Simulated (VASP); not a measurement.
# LiPt2 (Fd-3m) in VASP: a series of runs

LiPt2 is run at these levels: r2SCAN; tasks: single point, relaxation of cell and atoms.

Everything below comes from runs of VASP 6.6.1. Logs are shortened: lines on timing, memory, paths and dates and some standing lists are left out, and cuts for length are marked.

### Step 1. The cell of the first run

The structure is cubic, space group Fd-3m (No. 227). Conventional cell: a = 7.523 Å, b = 7.523 Å, c = 7.523 Å, α = 90.00°, β = 90.00°, γ = 90.00°. Within 4.1 Å of Li (site symmetry -43m) lie 12 Pt at 3.12 Å and 4 Li at 3.26 Å. Pt (site symmetry -3m) has 6 Pt at 2.66 Å and 6 Li at 3.12 Å within 3.5 Å.

### Step 2. Single point, r2SCAN

File POSCAR:

```
LiPt2
1.0
    0.0000000000      3.7617122000      3.7617122000
    3.7617122000      0.0000000000      3.7617122000
    3.7617122000      3.7617122000      0.0000000000
Li Pt
2 4
Direct
    0.0000000000      0.0000000000      0.0000000000
    0.2500000000      0.2500000000      0.2500000000
    0.6250000000      0.6250000000      0.6250000000
    0.1250000000      0.6250000000      0.6250000000
    0.6250000000      0.6250000000      0.1250000000
    0.6250000000      0.1250000000      0.6250000000
```

File INCAR.step1:

```
SYSTEM = LiPt2
PREC     = Accurate       ! precision mode
ENCUT    = 520            ! plane-wave cutoff, eV
ISMEAR   = -1             ! smearing method
SIGMA    = 0.1            ! smearing width, eV
LREAL    = .False.        ! projectors in reciprocal space
LASPH    = .True.         ! aspherical terms in the spheres
NELM     = 100            ! most SCF steps
NBANDS   = 32             ! bands
GGA      = PE             ! functional
ALGO     = Normal         ! electronic algorithm
EDIFF    = 1E-4           ! SCF threshold, eV
LWAVE    = .True.         ! write WAVECAR
LCHARG   = .False.        ! write CHGCAR
```

File INCAR.step2:

```
SYSTEM = LiPt2
PREC     = Accurate       ! precision mode
ENCUT    = 520            ! plane-wave cutoff, eV
EDIFF    = 1E-6           ! SCF threshold, eV
ISMEAR   = -1             ! smearing method
SIGMA    = 0.1            ! smearing width, eV
LREAL    = .False.        ! projectors in reciprocal space
LASPH    = .True.         ! aspherical terms in the spheres
NELM     = 100            ! most SCF steps
ALGO     = Normal         ! electronic algorithm
ISIF     = 2              ! what is computed and relaxed
LWAVE    = .False.        ! write WAVECAR
LCHARG   = .False.        ! write CHGCAR
METAGGA  = R2SCAN         ! meta-GGA
LMIXTAU  = .True.       
NBANDS   = 32             ! bands
ISTART   = 1
```

File KPOINTS:

```
regular mesh
0
Gamma
  8 8 8
  0 0 0
```

Potentials or basis: VASP PAW PBE potentials, release 64 (Li_sv, Pt).

Launch:

```sh
> cat potpaw_PBE.64/Li_sv/POTCAR potpaw_PBE.64/Pt/POTCAR > POTCAR
> cp INCAR.step1 INCAR
> mpirun -np 1 vasp_std > vasp.out
> cp INCAR.step2 INCAR
> mpirun -np 1 vasp_std > vasp.out
```

OUTCAR:

```text
SYSTEM = LiPt2
   PREC = Accurate
   ENCUT = 520
   EDIFF = 1E-6
   ISMEAR = -1
   LREAL = .False.
   LASPH = .True.
   NELM = 100
   ISIF = 2
   METAGGA = R2SCAN
   ISTART = 1

 ion  position               nearest neighbor table
   1  0.000  0.000  0.000-
   2  0.250  0.250  0.250-
   3  0.625  0.625  0.625-   4 2.66   5 2.66   6 2.66   5 2.66   6 2.66   4 2.66
   4  0.125  0.625  0.625-   3 2.66   5 2.66   6 2.66   3 2.66   5 2.66   6 2.66
   5  0.625  0.625  0.125-   3 2.66   3 2.66   4 2.66   6 2.66   6 2.66   4 2.66
   6  0.625  0.125  0.625-   3 2.66   5 2.66   3 2.66   4 2.66   5 2.66   4 2.66

  LATTYP: Found a face centered cubic cell.
 ALAT       =     7.5234244000

  Lattice vectors:

 A1 = (   0.0000000000,   3.7617122000,   3.7617122000)
 A2 = (   3.7617122000,   0.0000000000,   3.7617122000)
 A3 = (   3.7617122000,   3.7617122000,   0.0000000000)

Analysis of symmetry for initial positions (statically):
=====================================================================
 Subroutine PRICEL returns:
 Original cell was already a primitive cell.

 Routine SETGRP: Setting up the symmetry group for a
 face centered cubic supercell.

 Subroutine GETGRP returns: Found 48 space group operations
 (whereof 24 operations were pure point group operations)
 out of a pool of 48 trial point group operations.

The static configuration has the point symmetry T_d .
 The point group associated with its full space group is O_h .

Analysis of symmetry for dynamics (positions and initial velocities):
=====================================================================
 Subroutine PRICEL returns:
 Original cell was already a primitive cell.

 Routine SETGRP: Setting up the symmetry group for a
 face centered cubic supercell.

 Subroutine GETGRP returns: Found 48 space group operations
 (whereof 24 operations were pure point group operations)
 out of a pool of 48 trial point group operations.

The dynamic configuration has the point symmetry T_d .
 The point group associated with its full space group is O_h .

 Subroutine INISYM returns: Found 48 space group operations
 (whereof 24 operations are pure point group operations),
 and found     1 'primitive' translations

----------------------------------------------------------------------------------------

                                     Primitive cell

  volume of cell :     106.4601

  direct lattice vectors                    reciprocal lattice vectors
     0.000000000  3.761712200  3.761712200    -0.132918196  0.132918196  0.132918196
     3.761712200  0.000000000  3.761712200     0.132918196 -0.132918196  0.132918196
     3.761712200  3.761712200  0.000000000     0.132918196  0.132918196 -0.132918196

  length of vectors
     5.319864411  5.319864411  5.319864411     0.230221069  0.230221069  0.230221069

  position of ions in fractional coordinates (direct lattice)
     0.000000000  0.000000000  0.000000000
     0.250000000  0.250000000  0.250000000
     0.625000000  0.625000000  0.625000000
     0.125000000  0.625000000  0.625000000
     0.625000000  0.625000000  0.125000000
     0.625000000  0.125000000  0.625000000

  ion indices of the primitive-cell ions
   primitive index   ion index
                 1           1
                 2           2
                 3           3
                 4           4
                 5           5
                 6           6

----------------------------------------------------------------------------------------

 KPOINTS: regular mesh

Automatic generation of k-mesh.
 Grid dimensions read from file:
 generate k-points for:    8    8    8

 Generating k-lattice:

  Cartesian coordinates                     Fractional coordinates (reciprocal lattice)
    -0.016614775  0.016614775  0.016614775     0.125000000  0.000000000  0.000000000
     0.016614775 -0.016614775  0.016614775     0.000000000  0.125000000  0.000000000
     0.016614775  0.016614775 -0.016614775     0.000000000  0.000000000  0.125000000

  Length of vectors
     0.028777634  0.028777634  0.028777634

  Shift w.r.t. Gamma in fractional coordinates (k-lattice)
     0.000000000  0.000000000  0.000000000

 Subroutine IBZKPT returns following result:
 ===========================================

 Found     29 irreducible k-points:

 Following reciprocal coordinates:
            Coordinates               Weight
  0.000000  0.000000  0.000000      1.000000
  0.125000  0.000000  0.000000      8.000000
  0.250000  0.000000  0.000000      8.000000
  0.375000  0.000000  0.000000      8.000000
  0.500000  0.000000  0.000000      4.000000
  0.125000  0.125000  0.000000      6.000000
[... 16 lines left out ...]
  0.500000  0.250000  0.125000     48.000000
 -0.375000  0.250000  0.125000     24.000000
 [... further k-points ...]
   k-points           NKPTS =     29   k-points in BZ     NKDIM =     29   number of bands    NBANDS=     32
   number of dos      NEDOS =    301   number of ions     NIONS =      6
[... 38 lines left out ...]
  Fermi-wavevector in a.u.,A,eV,Ry     =   1.237652  2.338823 20.841165  1.531782
  Thomas-Fermi vector in A             =   2.372210
   LORBIT       =      0    0 simple, 1 ext, 2 COOP (PROOUT), +10 PAW based schemes
   METAGGA = R2SCAN    functional components
   LHFCALC =     F    Hartree Fock is set to
   AEXX    =    0.0000 exact exchange contribution
   IVDW    =     0    specifies the selected vdW correction
   LEPSILON=     F    determine dielectric tensor
   LRPA    =     F    only Hartree local field effects (RPA)
 non-spin polarized calculation
  energy-cutoff  :      520.00
  volume of cell :      106.46
 maximum number of plane-waves:      2884
   NGX = 19   NGY = 19   NGZ = 19

 number of electron      46.0000013 magnetization

 Free energy of the ion-electron system (eV)
  ---------------------------------------------------
  ext. energy  EPLUGINS =         0.00000000
  ---------------------------------------------------
  free energy    TOTEN  =      -213.52809695 eV

  energy without entropy =     -213.43932212  energy(sigma->0) =     -213.48370953

 E-fermi :   5.4359     XC(G=0): -11.4130

 val. band max:        5.4045071461   @ k =   0.5000   0.3750   0.1250
 cond. band min:       5.4672051825   @ k =   0.3750   0.2500   0.0000
 fundamental gap:      0.0626980364
 Fermi energy:         5.4358693331

 k-point     1 :       0.0000    0.0000    0.0000
  band No.  band energies     occupation
      1     -41.9953      2.00000
      2     -41.9903      2.00000
      3      -3.3454      2.00000
      4      -0.2410      2.00000
      5      -0.2101      2.00000
      6      -0.2101      2.00000
[... 24 lines left out ...]
     31      12.0513      0.00000
     32      12.0515      0.00000

 k-point     2 :       0.1250    0.0000    0.0000
  band No.  band energies     occupation
      1     -41.9951      2.00000
      2     -41.9904      2.00000
      3      -3.2016      2.00000
      4      -0.1735      2.00000
      5      -0.1361      2.00000
      6      -0.1126      2.00000
[... 24 lines left out ...]
     31      12.2342      0.00000
     32      12.7096      0.00000

 k-point     3 :       0.2500    0.0000    0.0000
  band No.  band energies     occupation
      1     -41.9947      2.00000
      2     -41.9908      2.00000
      3      -2.8181      2.00000
      4      -0.0392      2.00000
      5       0.1311      2.00000
      6       0.1311      2.00000
[... 24 lines left out ...]
     31      12.7027      0.00000
     32      13.2233      0.00000

 k-point     4 :       0.3750    0.0000    0.0000
  band No.  band energies     occupation
      1     -41.9943      2.00000
      2     -41.9913      2.00000
      3      -2.3699      2.00000
      4       0.2678      2.00000
      5       0.3676      2.00000
      6       0.3676      2.00000
[... 654 lines left out ...]
     31      13.3987      0.00000
     32      14.2536      0.00000

 k-point    23 :       0.5000    0.2500    0.1250
  band No.  band energies     occupation
      1     -41.9939      2.00000
      2     -41.9917      2.00000
      3      -1.9689      2.00000
      4       0.1087      2.00000
      5       0.5949      2.00000
      6       0.7463      2.00000
[... 24 lines left out ...]
     31      13.7935      0.00000
     32      14.3098      0.00000

 k-point    24 :      -0.3750    0.2500    0.1250
  band No.  band energies     occupation
      1     -41.9936      2.00000
      2     -41.9919      2.00000
      3      -1.7205      2.00000
      4       0.3084      2.00000
      5       0.7644      2.00000
      6       0.8553      2.00000
[... 24 lines left out ...]
     31      13.2081      0.00000
     32      14.3906      0.00000

 [... further k-points ...]

------------------------ aborting loop because EDIFF is reached ----------------------------------------

  FORCE on cell =-STRESS in cart. coord.  units (eV):
  Direction    XX          YY          ZZ          XY          YZ          ZX
  --------------------------------------------------------------------------------------
  -------------------------------------------------------------------------------------
  Total       -4.9482322     -4.9482322     -4.9482322      0.0000000      0.0000000      0.0000000
  in kB      -74.4687328    -74.4687328    -74.4687328      0.0000000      0.0000000      0.0000000
  external PRESSURE =     -74.4687328 kB  Pullay stress =       0.0000000 kB

 VOLUME and BASIS-vectors are now :
 -----------------------------------------------------------------------------
  energy-cutoff  :      520.00
  volume of cell :      106.46
      direct lattice vectors                 reciprocal lattice vectors
     0.000000000  3.761712200  3.761712200    -0.132918196  0.132918196  0.132918196
     3.761712200  0.000000000  3.761712200     0.132918196 -0.132918196  0.132918196
     3.761712200  3.761712200  0.000000000     0.132918196  0.132918196 -0.132918196

 POSITION                                       TOTAL-FORCE (eV/Angst)
 -----------------------------------------------------------------------------------
      0.00000      0.00000      0.00000         0.000000      0.000000      0.000000
      1.88086      1.88086      1.88086        -0.000000     -0.000000     -0.000000
      4.70214      4.70214      4.70214         0.000000     -0.000000     -0.000000
      4.70214      2.82128      2.82128         0.000000     -0.000000     -0.000000
      2.82128      2.82128      4.70214         0.000000     -0.000000     -0.000000
      2.82128      4.70214      2.82128         0.000000     -0.000000     -0.000000
 -----------------------------------------------------------------------------------
    total drift:                                0.000000      0.000000      0.000000

  FREE ENERGIE OF THE ION-ELECTRON SYSTEM (eV)
  ---------------------------------------------------
  free  energy   TOTEN  =      -213.5280969458 eV

  energy  without entropy=     -213.4393221237  energy(sigma->0) =     -213.48370953
```

It took 13 min on 1 thread of Intel Xeon 8259CL, shared host; peak memory 0.27 GiB.

What came out:

- Free energy: -213.5281 eV
- Band gap on the k mesh: zero (bands 23 and 24 overlap by 2.26 eV)

Levels at points of the mesh, in eV from the Fermi level:
```
           k point  band 21  band 22  band 23  band 24  band 25  band 26
(0.00, 0.00, 0.00)     1.50     1.50     1.50     1.55     2.09     2.09
(0.50, 0.00, 0.00)    -0.96    -0.72    -0.72     1.50     2.29     3.05
(0.50, 0.50, 0.00)    -0.99    -0.99    -0.75    -0.75     2.76     2.76
```

Caveat: the cutoff is under 1.25 times the usual one of these potentials, so pressure, stress and relaxed cells hold a basis-set (Pulay) error; the PAW data sets were made with another functional, which shifts forces and pressure a little; spin-orbit coupling is left out, which moves the levels of the heavy elements.

### Step 3. Relaxation of cell and atoms, r2SCAN

This run uses another cell than the first one, of 18.29 Å³/atom.

Changes to POSCAR since step 2:

```diff
@@ -2,5 +2,5 @@
 1.0
-    0.0000000000      3.7617122000      3.7617122000
-    3.7617122000      0.0000000000      3.7617122000
-    3.7617122000      3.7617122000      0.0000000000
+    0.0000000000      3.8000000000      3.8000000000
+    3.8000000000      0.0000000000      3.8000000000
+    3.8000000000      3.8000000000      0.0000000000
 Li Pt
```

File INCAR.step1:

```
SYSTEM = LiPt2
ALGO     = Normal         ! electronic algorithm
EDIFF    = 1E-4           ! SCF threshold, eV
ENCUT    = 600            ! plane-wave cutoff, eV
GGA      = PE             ! functional
ISMEAR   = -1             ! smearing method
LASPH    = .True.         ! aspherical terms in the spheres
LCHARG   = .False.        ! write CHGCAR
LREAL    = .False.        ! projectors in reciprocal space
LWAVE    = .True.         ! write WAVECAR
NELM     = 80             ! most SCF steps
PREC     = Accurate       ! precision mode
SIGMA    = 0.1            ! smearing width, eV
```

File INCAR.step2:

```
SYSTEM = LiPt2
ALGO     = Normal         ! electronic algorithm
EDIFF    = 1E-6           ! SCF threshold, eV
EDIFFG   = -0.01          ! ionic threshold
ENCUT    = 600            ! plane-wave cutoff, eV
IBRION   = 2              ! ionic algorithm
ISIF     = 3              ! what is computed and relaxed
ISMEAR   = -1             ! smearing method
ISTART   = 1            
LASPH    = .True.         ! aspherical terms in the spheres
LCHARG   = .False.        ! write CHGCAR
LMIXTAU  = .True.       
LREAL    = .False.        ! projectors in reciprocal space
LWAVE    = .False.        ! write WAVECAR
METAGGA  = R2SCAN         ! meta-GGA
NELM     = 80             ! most SCF steps
NSW      = 80             ! ionic steps
PREC     = Accurate       ! precision mode
SIGMA    = 0.1            ! smearing width, eV
```

File KPOINTS:

```
k-points
0
Gamma
  7 7 7
  0 0 0
```

Potentials or basis: VASP PAW PBE potentials, release 64 (Li_sv, Pt).

Launch:

```sh
> cat potpaw_PBE.64/Li_sv/POTCAR potpaw_PBE.64/Pt/POTCAR > POTCAR
> cp INCAR.step1 INCAR
> mpirun -np 1 vasp_std > vasp.out
> cp INCAR.step2 INCAR
> mpirun -np 1 vasp_std > vasp.out
```

It took 57 min on 1 thread of Intel Xeon 8259CL, shared host; peak memory 0.38 GiB.

The run converged. Its results:

```
Free energy                           : -213.7295 eV
Relaxed volume                        : 16.74 Å³/atom
Relaxed cell                          : a = 5.218 Å, b = 5.218 Å, c = 5.218 Å, α = 60.00°, β = 60.00°, γ = 60.00°
Space group after relaxing (to 0.1 Å) : Fd-3m (No. 227)
Energy gained by relaxing             : 56.5 meV/atom
Ionic steps                           : 6
Pressure after relaxing               : 0.1 GPa
Band gap on the k mesh                : zero (bands 23 and 24 overlap by 2.42 eV)
```

The path:
```
step  energy change (eV)  largest force (eV/Å)  pressure (GPa)  volume (Å³)
   1              0.0000                0.0000          -10.52       109.74
   2              0.0882                0.0000           17.28        91.75
   3             -0.3387                0.0000           -0.11       100.57
   4             -0.3388                0.0000            0.16       100.40
   5             -0.3387                0.0000           -0.17       100.61
   6             -0.3388                0.0000            0.07       100.46
```

Final structure:
```cif
data_structure
_symmetry_space_group_name_H-M 'P 1'
_symmetry_Int_Tables_number 1
_cell_length_a 5.2179
_cell_length_b 5.2179
_cell_length_c 5.2179
_cell_angle_alpha 60.000
_cell_angle_beta 60.000
_cell_angle_gamma 60.000
_cell_volume 100.46
loop_
_atom_site_label
_atom_site_type_symbol
_atom_site_fract_x
_atom_site_fract_y
_atom_site_fract_z
_atom_site_occupancy
Li1 Li 0.00000 0.00000 0.00000 1
Li2 Li 0.25000 0.25000 0.25000 1
Pt1 Pt 0.62500 0.62500 0.62500 1
Pt2 Pt 0.12500 0.62500 0.62500 1
Pt3 Pt 0.62500 0.62500 0.12500 1
Pt4 Pt 0.62500 0.12500 0.62500 1
```

Levels at points of the mesh, in eV from the Fermi level:
```tsv
k point	band 21	band 22	band 23	band 24	band 25	band 26
(0.00, 0.00, 0.00)	1.61	1.72	1.72	1.72	2.03	2.03
```

Caveat: the cutoff is under 1.25 times the usual one of these potentials, so pressure, stress and relaxed cells hold a basis-set (Pulay) error; the PAW data sets were made with another functional, which shifts forces and pressure a little; spin-orbit coupling is left out, which moves the levels of the heavy elements.

### Step 4. Single point, r2SCAN

This run uses another cell than the first one, of 16.74 Å³/atom.

Changes to POSCAR since step 3:

```diff
@@ -2,5 +2,5 @@
 1.0
-    0.0000000000      3.8000000000      3.8000000000
-    3.8000000000      0.0000000000      3.8000000000
-    3.8000000000      3.8000000000      0.0000000000
+    0.0000000000      3.6893535647      3.6893535647
+    3.6893535647      0.0000000000      3.6893535647
+    3.6893535647      3.6893535647      0.0000000000
 Li Pt
```

File INCAR.step1:

```
SYSTEM = LiPt2
PREC = Accurate ; ENCUT = 520
ISMEAR = -1 ; SIGMA = 0.1
LREAL = .False. ; LASPH = .True.
NELM = 100 ; NBANDS = 32
GGA = PE ; ALGO = Normal
EDIFF = 1E-4 ; LWAVE = .True.
LCHARG = .False.
```

File INCAR.step2:

```
SYSTEM = LiPt2
PREC = Accurate ; ENCUT = 520
EDIFF = 1E-6 ; ISMEAR = -1
SIGMA = 0.1 ; LREAL = .False.
LASPH = .True. ; NELM = 100
ALGO = Normal ; ISIF = 2
LWAVE = .False. ; LCHARG = .True.
METAGGA = R2SCAN ; LMIXTAU = .True.
LELF = .True. ; LVHAR = .True.
NBANDS = 32 ; ISTART = 1
```

File KPOINTS:

```
regular mesh
0
Gamma
  7 7 7
  0 0 0
```

Launch:

```sh
> cat potpaw_PBE.64/Li_sv/POTCAR potpaw_PBE.64/Pt/POTCAR > POTCAR
> cp INCAR.step1 INCAR
> mpirun -np 1 vasp_std > vasp.out
> cp INCAR.step2 INCAR
> mpirun -np 1 vasp_std > vasp.out
```

Run time: 10 min. Hardware: 1 thread of Oxide Virtual Turin-like, shared host; peak memory 0.24 GiB.

Results (log left out):

```yaml
Free_energy: -213.7297 eV
Band_gap_on_the_k_mesh: zero (bands 23 and 24 overlap by 2.42 eV)
```

Levels at points of the mesh, in eV from the Fermi level:
```csv
k point,band 21,band 22,band 23,band 24,band 25,band 26
"(0.00, 0.00, 0.00)",1.61,1.72,1.72,1.72,2.03,2.03
```

Caveat: the cutoff is under 1.25 times the usual one of these potentials, so pressure, stress and relaxed cells hold a basis-set (Pulay) error; the PAW data sets were made with another functional, which shifts forces and pressure a little; spin-orbit coupling is left out, which moves the levels of the heavy elements.

### Step 5. Overview

```tsv
task	cell	k mesh	cutoff (eV)	gap on the mesh (eV)
single point	a = 5.320 Å, angles 60.0°, 6 atoms	8 × 8 × 8	520	none
relaxation of cell and atoms	relaxed from a = 5.374 Å, angles 60.0°, 6 atoms	7 × 7 × 7	600	none
single point	a = 5.218 Å, angles 60.0°, 6 atoms	7 × 7 × 7	520	none
```

Alike in all rows: level r2SCAN; potentials or basis VASP PAW PBE potentials, release 64 (Li_sv, Pt); no spin polarisation; smearing fermi-dirac 0.1 eV.

Caveats: the cutoff is under 1.25 times the usual one of these potentials, so pressure, stress and relaxed cells hold a basis-set (Pulay) error; the PAW data sets were made with another functional, which shifts forces and pressure a little; spin-orbit coupling is left out, which moves the levels of the heavy elements.

Absolute energies hang on the potentials; compare differences alone.

The gap in the log of VASP goes by the Fermi energy; the results here count the filled bands.